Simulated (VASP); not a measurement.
# Hf5Sn3 (P6_3/mcm) in VASP: single point with PBE

Aim: the single point of Hf5Sn3 with PBE.

Program: VASP 6.6.1. These are calculated values, not measurements. Logs are shortened: lines on timing, memory, paths and dates and some standing lists are left out, and cuts for length are marked.

## 1. The crystal as given

It takes space group P6_3/mcm (No. 193, hexagonal). The conventional cell has a = 8.395 Å, b = 8.395 Å, c = 5.706 Å, α = 90.00°, β = 90.00°, γ = 120.00°. Hf (site symmetry 32) has 2 Hf at 2.85 Å and 6 Sn at 2.95 Å as nearest neighbours. Hf (site symmetry m2m) is surrounded by 5 Sn at 2.88 to 3.11 Å. Sn (site symmetry m2m) is surrounded by 9 Hf at 2.88 to 3.11 Å.

The cell comes from a database or a generator and needn't be the stable form of this composition.

## 2. Single point, PBE

File INCAR:

```
SYSTEM = Hf5Sn3
  PREC = Accurate
  ENCUT = 520
  EDIFF = 1E-6
  ISMEAR = 0
  SIGMA = 0.1
  LREAL = Auto
  LASPH = .TRUE.
  NELM = 100
  ALGO = Fast
  ISIF = 2
  LWAVE = .FALSE.
  LCHARG = .TRUE.
  GGA = PE
  LELF = .TRUE.
  LVHAR = .TRUE.
  NBANDS = 106
```

File KPOINTS:

```
regular mesh
0
G
  3 3 4
  0 0 0
```

File POSCAR:

```
Hf5Sn3
1.0
    8.3946040000      0.0000000000      0.0000000000
   -4.1973020000      7.2699400000      0.0000000000
    0.0000000000      0.0000000000      5.7058830000
Hf Sn
10 6
Direct
    0.3333330000      0.6666670000      0.0000000000
    0.6666670000      0.3333330000      0.5000000000
    0.6666670000      0.3333330000      0.0000000000
    0.3333330000      0.6666670000      0.5000000000
    0.7541330000      0.0000000000      0.7500000000
    0.7541330000      0.7541330000      0.2500000000
    0.0000000000      0.2458670000      0.2500000000
    0.0000000000      0.7541330000      0.7500000000
    0.2458670000      0.2458670000      0.7500000000
    0.2458670000      0.0000000000      0.2500000000
    0.3925970000      0.0000000000      0.7500000000
    0.3925970000      0.3925970000      0.2500000000
    0.0000000000      0.6074030000      0.2500000000
    0.0000000000      0.3925970000      0.7500000000
    0.6074030000      0.6074030000      0.7500000000
    0.6074030000      0.0000000000      0.2500000000
```

Potentials or basis: VASP PAW PBE potentials, release 64 (Hf_pv, Sn_d).

On the command line:

```console
cat potpaw_PBE.64/Hf_pv/POTCAR potpaw_PBE.64/Sn_d/POTCAR > POTCAR
mpirun -np 1 vasp_std > vasp.out
```

OUTCAR:

```text
SYSTEM = Hf5Sn3
   PREC = Accurate
   ENCUT = 520
   EDIFF = 1E-6
   ISMEAR = 0
   LREAL = Auto
   LASPH = .TRUE.
   NELM = 100
   ISIF = 2
   GGA = PE

 ion  position               nearest neighbor table
   1  0.333  0.667  0.000-   4 2.85   4 2.85  11 2.95  13 2.95  16 2.95  14 2.95  12 2.95  15 2.95
                            10 3.53   8 3.53   7 3.53   5 3.53   9 3.53   6 3.53
   2  0.667  0.333  0.500-   3 2.85   3 2.85  16 2.95  14 2.95  11 2.95  13 2.95  15 2.95  12 2.95
                             5 3.53   7 3.53   8 3.53  10 3.53   6 3.53   9 3.53
   3  0.667  0.333  0.000-   2 2.85   2 2.85  16 2.95  14 2.95  11 2.95  13 2.95  15 2.95  12 2.95
                             5 3.53   7 3.53   8 3.53  10 3.53   6 3.53   9 3.53
   4  0.333  0.667  0.500-   1 2.85   1 2.85  11 2.95  13 2.95  16 2.95  14 2.95  12 2.95  15 2.95
                            10 3.53   8 3.53   7 3.53   5 3.53   9 3.53   6 3.53
   5  0.754  0.000  0.750-  14 2.88  15 2.88  11 3.03  16 3.11  16 3.11   7 3.52   6 3.52   7 3.52
                             6 3.52   3 3.53   2 3.53   4 3.53   1 3.53   9 3.57   8 3.57
   6  0.754  0.754  0.250-  16 2.88  13 2.88  12 3.03  15 3.11  15 3.11   5 3.52   5 3.52   8 3.52
                             8 3.52   3 3.53   2 3.53   4 3.53   1 3.53   7 3.57  10 3.57
   7  0.000  0.246  0.250-  16 2.88  12 2.88  13 3.03  14 3.11  14 3.11   5 3.52   5 3.52   9 3.52
                             9 3.52   3 3.53   2 3.53   4 3.53   1 3.53   6 3.57  10 3.57
   8  0.000  0.754  0.750-  11 2.88  15 2.88  14 3.03  13 3.11  13 3.11  10 3.52  10 3.52   6 3.52
                             6 3.52   4 3.53   1 3.53   2 3.53   3 3.53   9 3.57   5 3.57
   9  0.246  0.246  0.750-  11 2.88  14 2.88  15 3.03  12 3.11  12 3.11  10 3.52  10 3.52   7 3.52
                             7 3.52   4 3.53   1 3.53   2 3.53   3 3.53   8 3.57   5 3.57
  10  0.246  0.000  0.250-  12 2.88  13 2.88  16 3.03  11 3.11  11 3.11   9 3.52   8 3.52   9 3.52
                             8 3.52   4 3.53   1 3.53   2 3.53   3 3.53   7 3.57   6 3.57
  11  0.393  0.000  0.750-   8 2.88   9 2.88   1 2.95   4 2.95   3 2.95   2 2.95   5 3.03  10 3.11
                            10 3.11  16 3.38  16 3.38
  12  0.393  0.393  0.250-  10 2.88   7 2.88   1 2.95   4 2.95   3 2.95   2 2.95   6 3.03   9 3.11
                             9 3.11  15 3.38  15 3.38
  13  0.000  0.607  0.250-  10 2.88   6 2.88   1 2.95   4 2.95   3 2.95   2 2.95   7 3.03   8 3.11
                             8 3.11  14 3.38  14 3.38
  14  0.000  0.393  0.750-   5 2.88   9 2.88   2 2.95   3 2.95   1 2.95   4 2.95   8 3.03   7 3.11
                             7 3.11  13 3.38  13 3.38
  15  0.607  0.607  0.750-   5 2.88   8 2.88   2 2.95   3 2.95   1 2.95   4 2.95   9 3.03   6 3.11
                             6 3.11  12 3.38  12 3.38
  16  0.607  0.000  0.250-   6 2.88   7 2.88   2 2.95   3 2.95   1 2.95   4 2.95  10 3.03   5 3.11
                             5 3.11  11 3.38  11 3.38

  LATTYP: Found a hexagonal cell.
 ALAT       =     8.3946040000
 C/A-ratio  =     0.6797084175

  Lattice vectors:

 A1 = (   8.3946040000,   0.0000000000,   0.0000000000)
 A2 = (  -4.1973020000,   7.2699400000,   0.0000000000)
 A3 = (   0.0000000000,   0.0000000000,   5.7058830000)

Analysis of symmetry for initial positions (statically):
[... 162 lines left out ...]
  Thomas-Fermi vector in A             =   2.453119
   LORBIT       =      0    0 simple, 1 ext, 2 COOP (PROOUT), +10 PAW based schemes
   GGA     = PE    functional components
   LHFCALC =     F    Hartree Fock is set to
   AEXX    =    0.0000 exact exchange contribution
   IVDW    =     0    specifies the selected vdW correction
   LEPSILON=     F    determine dielectric tensor
   LRPA    =     F    only Hartree local field effects (RPA)
 non-spin polarized calculation
 RMM-DIIS sequential band-by-band and
 Gauss-broadening in eV      SIGMA  =   0.10
  energy-cutoff  :      520.00
  volume of cell :      348.22
 maximum number of plane-waves:      9430
 NGX is ok and might be reduce to    64
   NGX = 31   NGY = 31   NGZ = 21

 number of electron     184.0000045 magnetization

 Free energy of the ion-electron system (eV)
  ---------------------------------------------------
  ext. energy  EPLUGINS =         0.00000000
  ---------------------------------------------------
  free energy    TOTEN  =      -128.30002591 eV

  energy without entropy =     -128.24990059  energy(sigma->0) =     -128.27496325

 E-fermi :   7.1580     XC(G=0): -11.4051

 val. band max:        7.1064850982   @ k =   0.0000   0.0000   0.2500
 cond. band min:       7.1616371843   @ k =   0.3333   0.3333   0.2500
 fundamental gap:      0.0551520862
 Fermi energy:         7.1580312233

 k-point     1 :       0.0000    0.0000    0.0000
  band No.  band energies     occupation
      1     -24.0484      2.00000
      2     -24.0331      2.00000
      3     -23.9989      2.00000
      4     -23.9966      2.00000
      5     -23.9965      2.00000
      6     -23.9676      2.00000
[... 952 lines left out ...]
    103       8.9560      0.00000
    104       9.0426      0.00000
 [bands above 104 left out]

------------------------ aborting loop because EDIFF is reached ----------------------------------------

  FORCE on cell =-STRESS in cart. coord.  units (eV):
  Direction    XX          YY          ZZ          XY          YZ          ZX
  --------------------------------------------------------------------------------------
  -------------------------------------------------------------------------------------
  Total        4.7585480      4.7585476      2.7937155      0.0000000      0.0000000     -0.0000000
  in kB       21.8943034     21.8943015     12.8540167      0.0000000      0.0000000     -0.0000000
  external PRESSURE =      18.8808739 kB  Pullay stress =       0.0000000 kB

 VOLUME and BASIS-vectors are now :
 -----------------------------------------------------------------------------
  energy-cutoff  :      520.00
  volume of cell :      348.22
      direct lattice vectors                 reciprocal lattice vectors
     8.394604000  0.000000000  0.000000000     0.119124142  0.068776359  0.000000000
    -4.197302000  7.269940000  0.000000000     0.000000000  0.137552717  0.000000000
     0.000000000  0.000000000  5.705883000     0.000000000  0.000000000  0.175257712

 POSITION                                       TOTAL-FORCE (eV/Angst)
 -----------------------------------------------------------------------------------
     -0.00000      4.84663      0.00000        -0.000000     -0.000000     -0.000000
      4.19731      2.42331      2.85294        -0.000000     -0.000000     -0.000000
      4.19731      2.42331      0.00000        -0.000000     -0.000000     -0.000000
     -0.00000      4.84663      2.85294        -0.000000     -0.000000     -0.000000
      6.33065      0.00000      4.27941         0.141274     -0.000000      0.000000
      3.16532      5.48250      1.42647         0.070637      0.122347     -0.000000
[... 8 lines left out ...]
      2.54945      4.41578      4.27941         0.014499      0.025113     -0.000000
      5.09891      0.00000      1.42647         0.028998     -0.000000     -0.000000
 -----------------------------------------------------------------------------------
    total drift:                               -0.000000      0.000000      0.000000

  FREE ENERGIE OF THE ION-ELECTRON SYSTEM (eV)
  ---------------------------------------------------
  free  energy   TOTEN  =      -128.3000259084 eV

  energy  without entropy=     -128.2499005931  energy(sigma->0) =     -128.27496325
```

stdout:

```text
POSCAR found type information on POSCAR HfSn
 POSCAR found :  2 types and      16 ions
 scaLAPACK will be used
 LDA part: xc-table for (Slater+PW92), standard interpolation
 POSCAR, INCAR and KPOINTS ok, starting setup
 FFT: planning ... GRIDC
 FFT: planning ... GRID_SOFT
 FFT: planning ... GRID
 WAVECAR not read
 entering main loop
```

Run time: 8 min. Hardware: 1 thread of Intel Xeon Platinum 8488C (Sapphire Rapids), shared host; peak memory 0.52 GiB.

Results:

```yaml
Free_energy: -128.3000 eV
Pressure: 1.9 GPa
Largest_force: 0.141 eV/Å
Band_gap_on_the_k_mesh: none (metal or under the smearing width)
```

Forces on the atoms (eV/Å):
```
Hf   0.000  0.000  0.000
Hf   0.000  0.000  0.000
Hf   0.000  0.000  0.000
Hf   0.000  0.000  0.000
Hf   0.141  0.000  0.000
Hf   0.071  0.122  0.000
Hf   0.071 -0.122  0.000
Hf  -0.071  0.122  0.000
Hf  -0.071 -0.122  0.000
Hf  -0.141  0.000  0.000
Sn  -0.029  0.000  0.000
Sn  -0.014 -0.025  0.000
Sn  -0.014  0.025  0.000
Sn   0.014 -0.025  0.000
Sn   0.014  0.025  0.000
Sn   0.029  0.000  0.000
```

The run has no spin-orbit coupling, so splittings on Hf are missing.
